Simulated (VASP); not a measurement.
# RbAsF6 (RbAsF6 (R-3)) (R-3) in VASP: notebook

Runs on RbAsF6 (RbAsF6 (R-3)). Level: LDA. Tasks: single point, relaxation of the atoms.

All numbers are computed with VASP 6.6.1; they aren't measurements. Logs are shortened: lines on timing, memory, paths and dates and some standing lists are left out, and cuts for length are marked.

## Step 1: The cell of the first run

The structure is trigonal, space group R-3 (No. 148). Conventional cell: a = 7.224 Å, b = 7.224 Å, c = 7.230 Å, α = 90.00°, β = 90.00°, γ = 120.00°. Within 3.7 Å of Rb (site symmetry -3) lie 12 F at 2.84 to 2.96 Å and 2 As at 3.61 Å. As (site symmetry -3) has 6 F at 1.74 Å within 2.3 Å. F (site symmetry 1) has 1 As at 1.74 Å within 2.3 Å.

## Step 2: Single point, LDA

The input, INCAR:

```
SYSTEM = RbAsF6
PREC = Accurate
ENCUT = 520
EDIFF = 1E-6
ISMEAR = 0
SIGMA = 0.01
LREAL = .False.
LASPH = .True.
NELM = 60
ALGO = Normal
ISIF = 2
LWAVE = .False.
LCHARG = .False.
GGA = CA
NBANDS = 38
```

The input, KPOINTS:

```
Automatic mesh
0
Gamma
  2 2 2
  0 0 0
```

The input, POSCAR:

```
RbAsF6
1.0
    3.6121379598      2.0854688091      2.4099676491
   -3.6121379598      2.0854688091      2.4099676491
    0.0000000000     -4.1709376613      2.4099676118
Rb As F
1 1 6
Direct
    0.5000000000      0.5000000000      0.5000000000
    0.0000000000      0.0000000000      0.0000000000
    0.0774351000      0.7008709300      0.8002205300
    0.8002205300      0.0774351000      0.7008709300
    0.2991290700      0.1997794700      0.9225649000
    0.1997794700      0.9225649000      0.2991290700
    0.9225649000      0.2991290700      0.1997794700
    0.7008709300      0.8002205300      0.0774351000
```

Potentials or basis: VASP PAW LDA potentials, release 64 (Rb_sv, As, F).

Launch:

```sh
$ cat potpaw_LDA.64/Rb_sv/POTCAR potpaw_LDA.64/As/POTCAR potpaw_LDA.64/F/POTCAR > POTCAR
$ mpirun -np 1 vasp_std > vasp.out
```

OUTCAR:

```text
SYSTEM = RbAsF6
   PREC = Accurate
   ENCUT = 520
   EDIFF = 1E-6
   ISMEAR = 0
   LREAL = .False.
   LASPH = .True.
   NELM = 60
   ISIF = 2
   GGA = CA

 ion  position               nearest neighbor table
   1  0.500  0.500  0.500-   4 2.84   6 2.84   3 2.84   7 2.84   5 2.84   8 2.84   3 2.96   7 2.96
                             6 2.96   4 2.96   8 2.96   5 2.96   2 3.61   2 3.61   2 4.34   2 4.34
   2  0.000  0.000  0.000-   3 1.74   7 1.74   6 1.74   4 1.74   5 1.74   8 1.74   1 3.61   1 3.61
                             1 4.34   1 4.34   1 4.34   1 4.34   1 4.34   1 4.34
   3  0.077  0.701  0.800-   2 1.74   1 2.84   1 2.96
   4  0.800  0.077  0.701-   2 1.74   1 2.84   1 2.96
   5  0.299  0.200  0.923-   2 1.74   1 2.84   1 2.96
   6  0.200  0.923  0.299-   2 1.74   1 2.84   1 2.96
   7  0.923  0.299  0.200-   2 1.74   1 2.84   1 2.96
   8  0.701  0.800  0.077-   2 1.74   1 2.84   1 2.96

  LATTYP: Found a trigonal (rhomboedric) cell.
 ALAT       =     4.8171220520
 COS(alpha) =    -0.1245618687

  Lattice vectors:

 A1 = (   3.6121379598,   2.0854688091,   2.4099676491)
 A2 = (  -3.6121379598,   2.0854688091,   2.4099676491)
 A3 = (   0.0000000000,  -4.1709376613,   2.4099676118)

Analysis of symmetry for initial positions (statically):
=====================================================================
 Subroutine PRICEL returns:
 Original cell was already a primitive cell.

 Routine SETGRP: Setting up the symmetry group for a
 trigonal (rhombohedral) supercell.

 Subroutine GETGRP returns: Found  6 space group operations
 (whereof  6 operations were pure point group operations)
 out of a pool of 12 trial point group operations.

The static configuration has the point symmetry S_6 .

Analysis of symmetry for dynamics (positions and initial velocities):
=====================================================================
 Subroutine PRICEL returns:
 Original cell was already a primitive cell.

 Routine SETGRP: Setting up the symmetry group for a
 trigonal (rhombohedral) supercell.

 Subroutine GETGRP returns: Found  6 space group operations
 (whereof  6 operations were pure point group operations)
 out of a pool of 12 trial point group operations.

The dynamic configuration has the point symmetry S_6 .

 Subroutine INISYM returns: Found  6 space group operations
 (whereof  6 operations are pure point group operations),
 and found     1 'primitive' translations

----------------------------------------------------------------------------------------

                                     Primitive cell

  volume of cell :     108.9257

  direct lattice vectors                    reciprocal lattice vectors
     3.612137960  2.085468809  2.409967649     0.138422177  0.079918080  0.138314444
    -3.612137960  2.085468809  2.409967649    -0.138422177  0.079918080  0.138314444
     0.000000000 -4.170937661  2.409967612     0.000000000 -0.159836163  0.138314443

  length of vectors
     4.817122052  4.817122052  4.817122052     0.211372856  0.211372856  0.211372856

  position of ions in fractional coordinates (direct lattice)
     0.500000000  0.500000000  0.500000000
     0.000000000  0.000000000  0.000000000
     0.077435100  0.700870930  0.800220530
     0.800220530  0.077435100  0.700870930
     0.299129070  0.199779470  0.922564900
     0.199779470  0.922564900  0.299129070
     0.922564900  0.299129070  0.199779470
     0.700870930  0.800220530  0.077435100

  ion indices of the primitive-cell ions
   primitive index   ion index
                 1           1
                 2           2
                 3           3
                 4           4
                 5           5
                 6           6
                 7           7
                 8           8

----------------------------------------------------------------------------------------

 KPOINTS: Automatic mesh

Automatic generation of k-mesh.
 Grid dimensions read from file:
 generate k-points for:    2    2    2

 Generating k-lattice:

  Cartesian coordinates                     Fractional coordinates (reciprocal lattice)
     0.069211088  0.039959040  0.069157222     0.500000000  0.000000000  0.000000000
    -0.069211088  0.039959040  0.069157222     0.000000000  0.500000000  0.000000000
     0.000000000 -0.079918082  0.069157221     0.000000000  0.000000000  0.500000000

  Length of vectors
     0.105686428  0.105686428  0.105686428

  Shift w.r.t. Gamma in fractional coordinates (k-lattice)
     0.000000000  0.000000000  0.000000000

 Subroutine IBZKPT returns following result:
 ===========================================

 Found      4 irreducible k-points:

 Following reciprocal coordinates:
            Coordinates               Weight
  0.000000  0.000000  0.000000      1.000000
  0.500000  0.000000  0.000000      3.000000
  0.500000  0.500000  0.000000      3.000000
  0.500000  0.500000  0.500000      1.000000
   k-points           NKPTS =      4   k-points in BZ     NKDIM =      4   number of bands    NBANDS=     38
   number of dos      NEDOS =    301   number of ions     NIONS =      8
   total plane-waves  NPLWV =  46656
   dimension x,y,z NGX =    36 NGY =   36 NGZ =   36
   dimension x,y,z NGXF=    72 NGYF=   72 NGZF=   72
   ions per type =               1   1   6
   NGX,Y,Z   is equivalent  to a cutoff of  12.42, 12.42, 12.42 a.u.
   NGXF,Y,Z  is equivalent  to a cutoff of  24.85, 24.85, 24.85 a.u.
 SYSTEM =  RbAsF6
   PREC   = accura    normal or accurate (medium, high low for compatibility)
   ISTART =      0    job   : 0-new  1-cont  2-samecut
   ICHARG =      2    charge: 1-file 2-atom 10-const
   ISPIN  =      1    spin polarized calculation?
   LNONCOLLINEAR =      F non collinear calculations
   LSORBIT =      F    spin-orbit coupling
   LASPH  =      T    aspherical Exc in radial PAW
   ENCUT  =  520.0 eV  38.22 Ry    6.18 a.u.   8.96  8.96  8.96*2*pi/ulx,y,z
   NELM   =     60;   NELMIN=  2; NELMDL= -5     # of ELM steps
   EDIFF  = 0.1E-05   stopping-criterion for ELM
   LREAL  =      F    real-space projection
   EDIFFG = 0.1E-04   stopping-criterion for IOM
   NSW    =      0    number of steps for IOM
   IBRION =     -1    ionic relax: 0-MD 1-quasi-New 2-CG
   NFREE  =      0    steps in history (QN), initial steepest desc. (CG)
   ISIF   =      2    stress and relaxation
   ISYM   =      2    0-nonsym 1-usesym 2-fastsym
   POTIM  = 0.5000    time-step for ionic-motion
   TEBEG  =    0.0;   TEEND  =   0.0 temperature during run
   PSTRESS=    0.0 pullay stress
   NELECT =      56.0000    total number of electrons
   NUPDOWN=      -1.0000    fix difference up-down
   EMIN   =  10.00;   EMAX   =-10.00  energy-range for DOS
   EFERMI =   0.00;   METHOD = LEGACY
   ISMEAR =     0;   SIGMA  =   0.01  broadening in eV -4-tet -1-fermi 0-gaus
   EFERMI_NEDOS =   21; number of points for ismear=-14 and -15
   IALGO  =     38    algorithm
   IMIX   =      4    mixing-type and parameters
     AMIX     =   0.40;   BMIX     =  1.00
     AMIX_MAG =   1.60;   BMIX_MAG =  1.00
  volume/ion in A,a.u.               =      13.62        91.88
  Fermi-wavevector in a.u.,A,eV,Ry     =   1.311477  2.478332 23.401638  1.719972
  Thomas-Fermi vector in A             =   2.441936
   LORBIT       =      0    0 simple, 1 ext, 2 COOP (PROOUT), +10 PAW based schemes
   GGA     = CA    functional components
   LHFCALC =     F    Hartree Fock is set to
   AEXX    =    0.0000 exact exchange contribution
   IVDW    =     0    specifies the selected vdW correction
   LEPSILON=     F    determine dielectric tensor
   LRPA    =     F    only Hartree local field effects (RPA)
 non-spin polarized calculation
 Gauss-broadening in eV      SIGMA  =   0.01
  energy-cutoff  :      520.00
  volume of cell :      108.93
 maximum number of plane-waves:      2978
 NGX is ok and might be reduce to    36
   NGX = 17   NGY = 17   NGZ = 17

 number of electron      56.0000082 magnetization

 Free energy of the ion-electron system (eV)
  ---------------------------------------------------
  ext. energy  EPLUGINS =         0.00000000
  ---------------------------------------------------
  free energy    TOTEN  =       -40.00237970 eV

  energy without entropy =      -40.00237970  energy(sigma->0) =      -40.00237970

 E-fermi :  -2.6261     XC(G=0): -10.0225

 val. band max:       -2.7240692244   @ k =   0.5000   0.0000   0.0000
 cond. band min:       2.9074898607   @ k =   0.0000   0.0000   0.0000
 fundamental gap:      5.6315590851
 Fermi energy:        -2.6260800511

 k-point     1 :       0.0000    0.0000    0.0000
  band No.  band energies     occupation
      1     -25.0670      2.00000
      2     -23.7469      2.00000
      3     -23.1750      2.00000
      4     -23.1324      2.00000
      5     -23.1324      2.00000
      6     -22.3400      2.00000
[... 30 lines left out ...]
     37      10.9035      0.00000
     38      11.0505      0.00000

 k-point     2 :       0.5000    0.0000    0.0000
  band No.  band energies     occupation
      1     -24.9250      2.00000
      2     -23.9468      2.00000
      3     -23.1711      2.00000
      4     -23.1433      2.00000
      5     -23.0916      2.00000
      6     -22.3654      2.00000
[... 30 lines left out ...]
     37      11.0757      0.00000
     38      11.4471      0.00000

 k-point     3 :       0.5000    0.5000    0.0000
  band No.  band energies     occupation
      1     -24.8600      2.00000
      2     -23.8381      2.00000
      3     -23.2809      2.00000
      4     -23.2466      2.00000
      5     -23.0835      2.00000
      6     -22.3765      2.00000
[... 30 lines left out ...]
     37      11.2448      0.00000
     38      11.4077      0.00000

 k-point     4 :       0.5000    0.5000    0.5000
  band No.  band energies     occupation
      1     -24.7944      2.00000
      2     -23.8215      2.00000
      3     -23.2827      2.00000
      4     -23.1696      2.00000
      5     -23.1696      2.00000
      6     -22.4149      2.00000
[... 30 lines left out ...]
     37      11.0174      0.00000
     38      11.2735      0.00000

------------------------ aborting loop because EDIFF is reached ----------------------------------------

  FORCE on cell =-STRESS in cart. coord.  units (eV):
  Direction    XX          YY          ZZ          XY          YZ          ZX
  --------------------------------------------------------------------------------------
  -------------------------------------------------------------------------------------
  Total        0.8432801      0.8432801      0.9473754     -0.0000000     -0.0000000      0.0000000
  in kB       12.4037203     12.4037203     13.9348472     -0.0000002     -0.0000000      0.0000000
  external PRESSURE =      12.9140960 kB  Pullay stress =       0.0000000 kB

 VOLUME and BASIS-vectors are now :
 -----------------------------------------------------------------------------
  energy-cutoff  :      520.00
  volume of cell :      108.93
      direct lattice vectors                 reciprocal lattice vectors
     3.612137960  2.085468809  2.409967649     0.138422177  0.079918080  0.138314444
    -3.612137960  2.085468809  2.409967649    -0.138422177  0.079918080  0.138314444
     0.000000000 -4.170937661  2.409967612     0.000000000 -0.159836163  0.138314443

 POSITION                                       TOTAL-FORCE (eV/Angst)
 -----------------------------------------------------------------------------------
      0.00000     -0.00000      3.61495         0.000000     -0.000000     -0.000000
      0.00000      0.00000      0.00000         0.000000     -0.000000      0.000000
     -2.25194     -1.71454      3.80420         0.237413      0.065768     -0.176873
      2.61080     -1.09297      3.80420        -0.175664      0.172722     -0.176873
      0.35886     -2.80750      3.42570         0.061750      0.238490      0.176873
     -2.61080      1.09297      3.42570         0.175664     -0.172722      0.176873
      2.25194      1.71454      3.42570        -0.237413     -0.065768      0.176873
     -0.35886      2.80750      3.80420        -0.061750     -0.238490     -0.176873
 -----------------------------------------------------------------------------------
    total drift:                                0.000000     -0.000000      0.000000

  FREE ENERGIE OF THE ION-ELECTRON SYSTEM (eV)
  ---------------------------------------------------
  free  energy   TOTEN  =       -40.0023796961 eV

  energy  without entropy=      -40.0023796961  energy(sigma->0) =      -40.00237970
```

Wall time 25 s (1 thread of AMD EPYC 7R43 (Zen 3), shared host); peak memory 0.14 GiB.

What came out:

```yaml
Free_energy: -40.0024 eV
Pressure: 1.3 GPa
Largest_force: 0.303 eV/Å
Band_gap_on_the_k_mesh: 5.63 eV, indirect (the least direct gap lies 0.6 meV higher)
```

Forces in eV/Å, atoms in the order of the input:
```
Rb   0.000  0.000  0.000
As   0.000  0.000  0.000
F    0.237  0.066 -0.177
F   -0.176  0.173 -0.177
F    0.062  0.238  0.177
F    0.176 -0.173  0.177
F   -0.237 -0.066  0.177
F   -0.062 -0.238 -0.177
```

Levels at points of the mesh, in eV from the valence-band top:
```tsv
k point	band 25	band 26	band 27	band 28	band 29	band 30	band 31	band 32
(0.00, 0.00, 0.00)	-0.43	-0.39	-0.39	0.00	5.63	10.39	11.92	11.92
(0.50, 0.00, 0.00)	-0.47	-0.27	-0.10	0.00	6.46	10.16	10.79	11.75
(0.50, 0.50, 0.00)	-0.57	-0.31	-0.11	-0.03	6.50	11.17	11.41	11.90
(0.50, 0.50, 0.50)	-0.62	-0.27	-0.06	-0.06	6.58	11.12	11.41	11.41
```

Caveat: the k points lie up to 0.66 Å⁻¹ apart. A hybrid or GW would open this gap; LDA tends to underestimate it.

## Step 3: Relaxation of the atoms, LDA

The input, INCAR:

```
SYSTEM = RbAsF6
ALGO     = Normal         ! electronic algorithm
EDIFF    = 1E-7           ! SCF threshold, eV
EDIFFG   = -0.02          ! ionic threshold
ENCUT    = 520            ! plane-wave cutoff, eV
GGA      = CA             ! functional
IBRION   = 2              ! ionic algorithm
ISIF     = 2              ! what is computed and relaxed
ISMEAR   = 0              ! smearing method
LASPH    = .True.         ! aspherical terms in the spheres
LCHARG   = .False.        ! write CHGCAR
LREAL    = .False.        ! projectors in reciprocal space
LWAVE    = .False.        ! write WAVECAR
NELM     = 60             ! most SCF steps
NSW      = 100            ! ionic steps
PREC     = Accurate       ! precision mode
SIGMA    = 0.01           ! smearing width, eV
```

The input, KPOINTS:

```
k-points
0
Gamma
  2 2 2
  0 0 0
```

Changes to POSCAR since step 2:

```diff
@@ -2,5 +2,5 @@
 1.0
-    3.6121379598      2.0854688091      2.4099676491
-   -3.6121379598      2.0854688091      2.4099676491
-    0.0000000000     -4.1709376613      2.4099676118
+    3.6121379600      2.0854688100      2.4099676500
+   -3.6121379600      2.0854688100      2.4099676500
+    0.0000000000     -4.1709376600      2.4099676100
 Rb As F
```

Potentials or basis: VASP PAW LDA potentials, release 64 (Rb_sv, As, F).

Launch:

```sh
$ cat potpaw_LDA.64/Rb_sv/POTCAR potpaw_LDA.64/As/POTCAR potpaw_LDA.64/F/POTCAR > POTCAR
$ mpirun -np 1 vasp_std > vasp.out
```

Wall time 67 s (1 thread of AMD EPYC 7R43 (Zen 3), shared host); peak memory 0.14 GiB.

The run converged. Its results:

| Quantity | Value |
| --- | --- |
| Free energy | -40.0111 eV |
| Energy gained by relaxing | 1.1 meV/atom |
| Ionic steps | 3 |
| Pressure after relaxing | -0.1 GPa |
| Largest force after relaxing | 0.007 eV/Å |
| Band gap on the k mesh | 5.44 eV, indirect (the least direct gap lies 1.3 meV higher) |

Forces in eV/Å, atoms in the order of the input:
```
Rb   0.000  0.000  0.000
As   0.000  0.000  0.000
F   -0.003 -0.003 -0.005
F    0.004 -0.001 -0.005
F    0.001 -0.005  0.005
F   -0.004  0.001  0.005
F    0.003  0.003  0.005
F   -0.001  0.005 -0.005
```

Stress tensor (GPa, compression positive):
```
-0.16  0.00  0.00
 0.00 -0.16  0.00
 0.00  0.00 -0.07
```

Step by step:
```tsv
step	energy change (eV)	largest force (eV/Å)	pressure (GPa)
1	0.0000	0.3035	1.29
2	-0.0064	0.1514	-0.84
3	-0.0087	0.0071	-0.13
```

Final structure:
```xyz
8
Lattice="3.6121 2.0855 2.4100 -3.6121 2.0855 2.4100 0.0000 -4.1709 2.4100" Properties=species:S:1:pos:R:3 pbc="T T T"
Rb    0.0000    0.0000    3.6150
As    0.0000    0.0000    0.0000
F    -2.2444   -1.7124    3.7986
F     2.6052   -1.0875    3.7986
F     0.3608   -2.7999    3.4313
F    -2.6052    1.0875    3.4313
F     2.2444    1.7124    3.4313
F    -0.3608    2.7999    3.7986
```

Levels at points of the mesh, in eV from the valence-band top:
```
           k point  band 25  band 26  band 27  band 28  band 29  band 30  band 31  band 32
(0.00, 0.00, 0.00)    -0.41    -0.40    -0.40     0.00     5.44    10.36    11.90    11.96
(0.50, 0.00, 0.00)    -0.45    -0.27    -0.10     0.00     6.23    10.12    10.71    11.63
(0.50, 0.50, 0.00)    -0.55    -0.32    -0.11    -0.03     6.27    11.04    11.44    11.74
(0.50, 0.50, 0.50)    -0.60    -0.28    -0.06    -0.06     6.34    10.98    11.35    11.35
```

Caveat: the k points lie up to 0.66 Å⁻¹ apart.
